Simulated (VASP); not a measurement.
# Ta2O5 (Pmmm) in VASP: a series of runs

The runs below take Ta2O5 through single point, with PBEsol.

All numbers are computed with VASP 6.6.1; they aren't measurements. Logs are shortened: lines on timing, memory, paths and dates and some standing lists are left out, and cuts for length are marked.

### Step 1. The cell of the first run

The structure is orthorhombic, space group Pmmm (No. 47). Conventional cell: a = 3.853 Å, b = 4.052 Å, c = 6.433 Å, α = 90.00°, β = 90.00°, γ = 90.00°. Ta (site symmetry mmm) has 6 O at 2.03 to 2.25 Å within 2.7 Å. Within 2.6 Å of Ta (site symmetry mmm) lie 6 O at 1.93 to 2.06 Å. O (site symmetry mmm) has 2 Ta at 2.03 Å within 2.7 Å. Within 2.7 Å of O (site symmetry mm2) lie 3 Ta at 2.06 to 2.25 Å and 1 O at 2.31 Å. O (site symmetry mmm) has 2 Ta at 2.03 Å and 8 O at 2.80 to 2.89 Å within 2.9 Å. Within 2.6 Å of O (site symmetry mmm) lie 2 Ta at 1.93 Å.

### Step 2. Single point, PBEsol (strain +0.050 along x and y, +0.000 along z)

File INCAR:

```
ALGO     = Normal         # electronic algorithm
EDIFF    = 1E-6           # SCF threshold, eV
ENCUT    = 520            # plane-wave cutoff, eV
GGA      = PS             # functional
ISIF     = 2              # what is computed and relaxed
ISMEAR   = 0              # smearing method
LASPH    = T              # aspherical terms in the spheres
LCHARG   = F              # write CHGCAR
LREAL    = F              # projectors in reciprocal space
LWAVE    = F              # write WAVECAR
NBANDS   = 35             # bands
NELM     = 100            # most SCF steps
PREC     = Accurate       # precision mode
SIGMA    = 0.03           # smearing width, eV
```

File KPOINTS:

```
k-points
0
Gamma
  10 10 6
```

File POSCAR:

```
Ta2O5
1.0
    3.8534843448      0.0000000000      0.0000000000
    0.0000000000      4.0520410291      0.0000000000
    0.0000000000      0.0000000000      6.4334823743
Ta O
2 5
Direct
    0.5000000000      0.0000000000      0.5000000000
    0.0000000000      0.0000000000      0.0000000000
    0.5000000000      0.5000000000      0.5000000000
    0.0000000000      0.0000000000      0.6792500376
    0.0000000000      0.5000000000      0.0000000000
    0.5000000000      0.0000000000      0.0000000000
    0.0000000000      0.0000000000      0.3207499624
```

Potentials or basis: VASP PAW PBE potentials, release 64 (Ta_pv, O).

The run is started by

```console
$ cat potpaw_PBE.64/Ta_pv/POTCAR potpaw_PBE.64/O/POTCAR > POTCAR
$ mpirun -np 1 vasp_std > vasp.out
```

OUTCAR:

```text
EDIFF = 1E-6
   ENCUT = 520
   GGA = PS
   ISIF = 2
   ISMEAR = 0
   LASPH = T
   LREAL = F
   NELM = 100
   PREC = Accurate

 ion  position               nearest neighbor table
   1  0.500  0.000  0.500-   3 2.03   3 2.03   7 2.25   4 2.25   4 2.25   7 2.25
   2  0.000  0.000  0.000-   6 1.93   6 1.93   5 2.03   5 2.03   4 2.06   7 2.06
   3  0.500  0.500  0.500-   1 2.03   1 2.03
   4  0.000  0.000  0.679-   2 2.06   1 2.25   1 2.25
   5  0.000  0.500  0.000-   2 2.03   2 2.03
   6  0.500  0.000  0.000-   2 1.93   2 1.93
   7  0.000  0.000  0.321-   2 2.06   1 2.25   1 2.25

  LATTYP: Found a simple orthorhombic cell.
 ALAT       =     3.8534843448
 B/A-ratio  =     1.0515265320
 C/A-ratio  =     1.6695234231

  Lattice vectors:

 A1 = (   3.8534843448,   0.0000000000,   0.0000000000)
 A2 = (   0.0000000000,   4.0520410291,   0.0000000000)
 A3 = (   0.0000000000,   0.0000000000,   6.4334823743)

Analysis of symmetry for initial positions (statically):
=====================================================================
 Subroutine PRICEL returns:
 Original cell was already a primitive cell.

 Routine SETGRP: Setting up the symmetry group for a
 simple orthorhombic supercell.

 Subroutine GETGRP returns: Found  8 space group operations
 (whereof  8 operations were pure point group operations)
 out of a pool of  8 trial point group operations.

The static configuration has the point symmetry D_2h.

Analysis of symmetry for dynamics (positions and initial velocities):
=====================================================================
 Subroutine PRICEL returns:
 Original cell was already a primitive cell.

 Routine SETGRP: Setting up the symmetry group for a
 simple orthorhombic supercell.

 Subroutine GETGRP returns: Found  8 space group operations
 (whereof  8 operations were pure point group operations)
 out of a pool of  8 trial point group operations.

The dynamic configuration has the point symmetry D_2h.

 Subroutine INISYM returns: Found  8 space group operations
 (whereof  8 operations are pure point group operations),
 and found     1 'primitive' translations

----------------------------------------------------------------------------------------

                                     Primitive cell

  volume of cell :     100.4555

  direct lattice vectors                    reciprocal lattice vectors
     3.853484345  0.000000000  0.000000000     0.259505401  0.000000000  0.000000000
     0.000000000  4.052041029  0.000000000     0.000000000  0.246789209  0.000000000
[... 97 lines left out ...]
   EDIFFG = 0.1E-04   stopping-criterion for IOM
   NSW    =      0    number of steps for IOM
   IBRION =     -1    ionic relax: 0-MD 1-quasi-New 2-CG
   NFREE  =      0    steps in history (QN), initial steepest desc. (CG)
   ISIF   =      2    stress and relaxation
   ISYM   =      2    0-nonsym 1-usesym 2-fastsym
   POTIM  = 0.5000    time-step for ionic-motion
   TEBEG  =    0.0;   TEEND  =   0.0 temperature during run
   PSTRESS=    0.0 pullay stress
   NELECT =      52.0000    total number of electrons
   NUPDOWN=      -1.0000    fix difference up-down
   EMIN   =  10.00;   EMAX   =-10.00  energy-range for DOS
   EFERMI =   0.00;   METHOD = LEGACY
   ISMEAR =     0;   SIGMA  =   0.03  broadening in eV -4-tet -1-fermi 0-gaus
   EFERMI_NEDOS =   21; number of points for ismear=-14 and -15
   IALGO  =     38    algorithm
   IMIX   =      4    mixing-type and parameters
     AMIX     =   0.40;   BMIX     =  1.00
     AMIX_MAG =   1.60;   BMIX_MAG =  1.00
  volume/ion in A,a.u.               =      14.35        96.84
  Fermi-wavevector in a.u.,A,eV,Ry     =   1.314472  2.483992 23.508654  1.727837
  Thomas-Fermi vector in A             =   2.444723
   LORBIT       =      0    0 simple, 1 ext, 2 COOP (PROOUT), +10 PAW based schemes
   GGA     = PS    functional components
   LHFCALC =     F    Hartree Fock is set to
   AEXX    =    0.0000 exact exchange contribution
   IVDW    =     0    specifies the selected vdW correction
   LEPSILON=     F    determine dielectric tensor
   LRPA    =     F    only Hartree local field effects (RPA)
 non-spin polarized calculation
 Gauss-broadening in eV      SIGMA  =   0.03
  energy-cutoff  :      520.00
  volume of cell :      100.46
 maximum number of plane-waves:      2736
 NGX is ok and might be reduce to    30
   NGX = 15   NGY = 15   NGZ = 23

 number of electron      51.9999989 magnetization

 Free energy of the ion-electron system (eV)
  ---------------------------------------------------
  ext. energy  EPLUGINS =         0.00000000
  ---------------------------------------------------
  free energy    TOTEN  =       -67.99175677 eV

  energy without entropy =      -67.99152661  energy(sigma->0) =      -67.99164169

 E-fermi :   1.5698     XC(G=0): -10.2083

 val. band max:        1.5510055874   @ k =   0.5000   0.5000   0.0000
 cond. band min:       1.5753412161   @ k =   0.5000   0.0000   0.0000
 fundamental gap:      0.0243356287
 Fermi energy:         1.5698377456

 k-point     1 :       0.0000    0.0000    0.0000
  band No.  band energies     occupation
      1     -35.5700      2.00000
      2     -35.1683      2.00000
      3     -35.1434      2.00000
      4     -33.2653      2.00000
      5     -33.2579      2.00000
      6     -32.9528      2.00000
[... 901 lines left out ...]
     34       7.9823      0.00000
     35       9.2546      0.00000

 [... further k-points ...]
[... 5 lines left out ...]
  --------------------------------------------------------------------------------------
  -------------------------------------------------------------------------------------
  Total      -16.6043056    -19.2277170     -4.0330251     -0.0000000      0.0000000      0.0000000
  in kB     -264.8242503   -306.6653829    -64.3232463     -0.0000000      0.0000000      0.0000000
  external PRESSURE =    -211.9376265 kB  Pullay stress =       0.0000000 kB

 VOLUME and BASIS-vectors are now :
 -----------------------------------------------------------------------------
  energy-cutoff  :      520.00
  volume of cell :      100.46
      direct lattice vectors                 reciprocal lattice vectors
     3.853484345  0.000000000  0.000000000     0.259505401  0.000000000  0.000000000
     0.000000000  4.052041029  0.000000000     0.000000000  0.246789209  0.000000000
     0.000000000  0.000000000  6.433482374     0.000000000  0.000000000  0.155436814

 POSITION                                       TOTAL-FORCE (eV/Angst)
 -----------------------------------------------------------------------------------
      1.92674      0.00000      3.21674         0.000000      0.000000      0.000000
      0.00000      0.00000      0.00000         0.000000      0.000000      0.000000
      1.92674      2.02602      3.21674         0.000000      0.000000      0.000000
      0.00000      0.00000      4.36994         0.000000      0.000000      0.031192
      0.00000      2.02602      0.00000         0.000000      0.000000      0.000000
      1.92674      0.00000      0.00000         0.000000      0.000000      0.000000
      0.00000      0.00000      2.06354         0.000000      0.000000     -0.031192
 -----------------------------------------------------------------------------------
    total drift:                                0.000000     -0.000000      0.000000

  FREE ENERGIE OF THE ION-ELECTRON SYSTEM (eV)
  ---------------------------------------------------
  free  energy   TOTEN  =       -67.9917567712 eV

  energy  without entropy=      -67.9915266146  energy(sigma->0) =      -67.99164169
```

stdout:

```text
POSCAR found type information on POSCAR TaO
 POSCAR found :  2 types and       7 ions
 scaLAPACK will be used
 -----------------------------------------------------------------------------
|                                                                             |
|                                                                             |
|     You enforced a specific xc type in the INCAR file but a different       |
|     I HOPE YOU KNOW WHAT YOU ARE DOING!                                     |
|                                                                             |
 -----------------------------------------------------------------------------

 LDA part: xc-table for (Slater+PW92), standard interpolation
 POSCAR, INCAR and KPOINTS ok, starting setup
 FFT: planning ... GRIDC
 FFT: planning ... GRID_SOFT
 FFT: planning ... GRID
 WAVECAR not read
 entering main loop
```

Wall time 8.4 min (1 thread of Intel Xeon Platinum 8488C (Sapphire Rapids), shared host); peak memory 0.48 GiB.

Results:

```
Free energy            : -67.9918 eV
Pressure               : -21.2 GPa
Largest force          : 0.031 eV/Å
Band gap on the k mesh : 0.02 eV (least direct gap 0.07 eV)
```

Forces in eV/Å, atoms in the order of the input:
```
Ta   0.000  0.000  0.000
Ta   0.000  0.000  0.000
O    0.000  0.000  0.000
O    0.000  0.000  0.031
O    0.000  0.000  0.000
O    0.000  0.000  0.000
O    0.000  0.000 -0.031
```

Levels at points of the mesh, in eV from the valence-band top:
```csv
k point,band 24,band 25,band 26,band 27,band 28,band 29
"(0.00, 0.00, 0.00)",-0.98,-0.76,-0.58,0.04,0.53,0.78
"(0.50, 0.00, 0.00)",-1.48,-1.29,-0.97,0.02,0.05,1.92
"(0.00, 0.50, 0.00)",-2.17,-1.28,-0.67,0.22,1.82,2.99
"(0.50, 0.50, 0.00)",-1.53,-0.70,0.00,0.07,2.43,2.67
"(0.00, 0.00, 0.50)",-1.06,-1.01,-0.59,0.54,0.81,1.05
"(0.50, 0.00, 0.50)",-1.22,-1.20,-0.97,0.08,0.49,1.16
"(0.00, 0.50, 0.50)",-2.19,-1.56,-1.16,0.94,2.47,3.00
"(0.50, 0.50, 0.50)",-2.16,-0.80,0.00,0.55,2.22,2.69
```

Caveat: the cell differs from its parent crystal (strain +0.050 along x and y, +0.000 along z); the stress differs along the axes, from -31 to -6 GPa; the PAW data sets were made with another functional, which shifts forces and pressure a little; spin-orbit coupling is left out, which moves the levels of the heavy elements. A k mesh can miss the band edges.

### Step 3. Single point, PBEsol (strain -0.050 along x and y, +0.050 along z)

File INCAR:

```
SYSTEM = Ta2O5
PREC = Accurate
ENCUT = 520
EDIFF = 1E-6
ISMEAR = 0
SIGMA = 0.03
LREAL = .FALSE.
LASPH = .TRUE.
NELM = 80
ALGO = Normal
ISIF = 2
LWAVE = .FALSE.
LCHARG = .FALSE.
GGA = PS
NBANDS = 35
```

File KPOINTS:

```
Automatic mesh
0
G
  10 10 6
  0 0 0
```

POSCAR, as its differences from that of step 2:

```diff
@@ -2,5 +2,5 @@
 1.0
-    3.8534843448      0.0000000000      0.0000000000
-    0.0000000000      4.0520410291      0.0000000000
-    0.0000000000      0.0000000000      6.4334823743
+    3.4864858358      0.0000000000      0.0000000000
+    0.0000000000      3.6661323597      0.0000000000
+    0.0000000000      0.0000000000      6.7551564930
 Ta O
```

Potentials or basis: VASP PAW PBE potentials, release 64 (Ta_pv, O).

The run is started by

```console
$ cat potpaw_PBE.64/Ta_pv/POTCAR potpaw_PBE.64/O/POTCAR > POTCAR
$ mpirun -np 1 vasp_std > vasp.out
```

OUTCAR:

```text
SYSTEM = Ta2O5
   PREC = Accurate
   ENCUT = 520
   EDIFF = 1E-6
   ISMEAR = 0
   LREAL = .FALSE.
   LASPH = .TRUE.
   NELM = 80
   ISIF = 2
   GGA = PS

 ion  position               nearest neighbor table
   1  0.500  0.000  0.500-   3 1.83   3 1.83   7 2.12   4 2.12   4 2.12   7 2.12
   2  0.000  0.000  0.000-   6 1.74   6 1.74   5 1.83   5 1.83   4 2.17   7 2.17
   3  0.500  0.500  0.500-   1 1.83   1 1.83
   4  0.000  0.000  0.679-   1 2.12   1 2.12   2 2.17
   5  0.000  0.500  0.000-   2 1.83   2 1.83
   6  0.500  0.000  0.000-   2 1.74   2 1.74
   7  0.000  0.000  0.321-   1 2.12   1 2.12   2 2.17

  LATTYP: Found a simple orthorhombic cell.
 ALAT       =     3.4864858358
 B/A-ratio  =     1.0515265320
 C/A-ratio  =     1.9375258673

  Lattice vectors:

 A1 = (   3.4864858358,   0.0000000000,   0.0000000000)
 A2 = (   0.0000000000,   3.6661323597,   0.0000000000)
 A3 = (   0.0000000000,   0.0000000000,   6.7551564930)

Analysis of symmetry for initial positions (statically):
=====================================================================
 Subroutine PRICEL returns:
[... 181 lines left out ...]

 E-fermi :   2.8146     XC(G=0): -10.8878

 val. band max:        2.6389038957   @ k =   0.5000   0.5000   0.5000
 cond. band min:       3.4026792684   @ k =   0.5000   0.0000   0.0000
 fundamental gap:      0.7637753727
 Fermi energy:         2.8146465106

 k-point     1 :       0.0000    0.0000    0.0000
  band No.  band energies     occupation
      1     -33.3319      2.00000
      2     -33.2932      2.00000
      3     -32.9998      2.00000
      4     -31.7257      2.00000
      5     -31.2876      2.00000
      6     -31.2634      2.00000
[... 901 lines left out ...]
     34      10.8607      0.00000
     35      11.4637      0.00000

 [... further k-points ...]
[... 5 lines left out ...]
  --------------------------------------------------------------------------------------
  -------------------------------------------------------------------------------------
  Total       22.7121036     29.8049050     -3.4971938     -0.0000000      0.0000000      0.0000000
  in kB      421.4407084    553.0531415    -64.8931454     -0.0000000      0.0000000      0.0000000
  external PRESSURE =     303.2002348 kB  Pullay stress =       0.0000000 kB

 VOLUME and BASIS-vectors are now :
 -----------------------------------------------------------------------------
  energy-cutoff  :      520.00
  volume of cell :       86.34
      direct lattice vectors                 reciprocal lattice vectors
     3.486485836  0.000000000  0.000000000     0.286821759  0.000000000  0.000000000
     0.000000000  3.666132360  0.000000000     0.000000000  0.272767020  0.000000000
     0.000000000  0.000000000  6.755156493     0.000000000  0.000000000  0.148035060

 POSITION                                       TOTAL-FORCE (eV/Angst)
 -----------------------------------------------------------------------------------
      1.74324      0.00000      3.37758         0.000000      0.000000      0.000000
      0.00000      0.00000      0.00000         0.000000      0.000000      0.000000
      1.74324      1.83307      3.37758         0.000000      0.000000      0.000000
      0.00000      0.00000      4.58844         0.000000      0.000000      0.463147
      0.00000      1.83307      0.00000         0.000000      0.000000      0.000000
      1.74324      0.00000      0.00000         0.000000      0.000000      0.000000
      0.00000      0.00000      2.16672         0.000000      0.000000     -0.463147
 -----------------------------------------------------------------------------------
    total drift:                                0.000000      0.000000      0.000000

  FREE ENERGIE OF THE ION-ELECTRON SYSTEM (eV)
  ---------------------------------------------------
  free  energy   TOTEN  =       -67.4790958083 eV

  energy  without entropy=      -67.4790958083  energy(sigma->0) =      -67.47909581
```

Wall time 3.5 min (1 thread of AMD EPYC 9R45 (Zen 5), shared host); peak memory 0.4 GiB.

What came out:

```
Free energy            : -67.4791 eV
Pressure               : 30.3 GPa
Largest force          : 0.463 eV/Å
Band gap on the k mesh : 0.76 eV (least direct gap 1.32 eV)
```

Forces on the atoms (eV/Å):
```
Ta   0.000  0.000  0.000
Ta   0.000  0.000  0.000
O    0.000  0.000  0.000
O    0.000  0.000  0.463
O    0.000  0.000  0.000
O    0.000  0.000  0.000
O    0.000  0.000 -0.463
```

Levels at points of the mesh, in eV from the valence-band top:
```tsv
k point	band 24	band 25	band 26	band 27	band 28	band 29
(0.00, 0.00, 0.00)	-1.42	-0.63	-0.43	0.89	1.38	1.80
(0.50, 0.00, 0.00)	-2.17	-1.74	-0.92	0.76	1.23	2.79
(0.00, 0.50, 0.00)	-1.70	-1.06	-0.71	1.21	2.31	5.19
(0.50, 0.50, 0.00)	-1.50	-1.48	0.00	1.36	4.76	4.85
(0.00, 0.00, 0.50)	-1.77	-0.64	-0.44	1.32	1.39	2.19
(0.50, 0.00, 0.50)	-1.96	-1.78	-0.84	0.79	1.40	1.83
(0.00, 0.50, 0.50)	-2.06	-1.56	-0.74	1.62	2.78	5.19
(0.50, 0.50, 0.50)	-2.39	-1.01	0.00	1.53	4.48	4.80
```

Caveat: the cell differs from its parent crystal (strain -0.050 along x and y, +0.050 along z); the stress differs along the axes, from -6 to 55 GPa; the PAW data sets were made with another functional, which shifts forces and pressure a little; spin-orbit coupling is left out, which moves the levels of the heavy elements.

(Continued in part 2 of 2.)
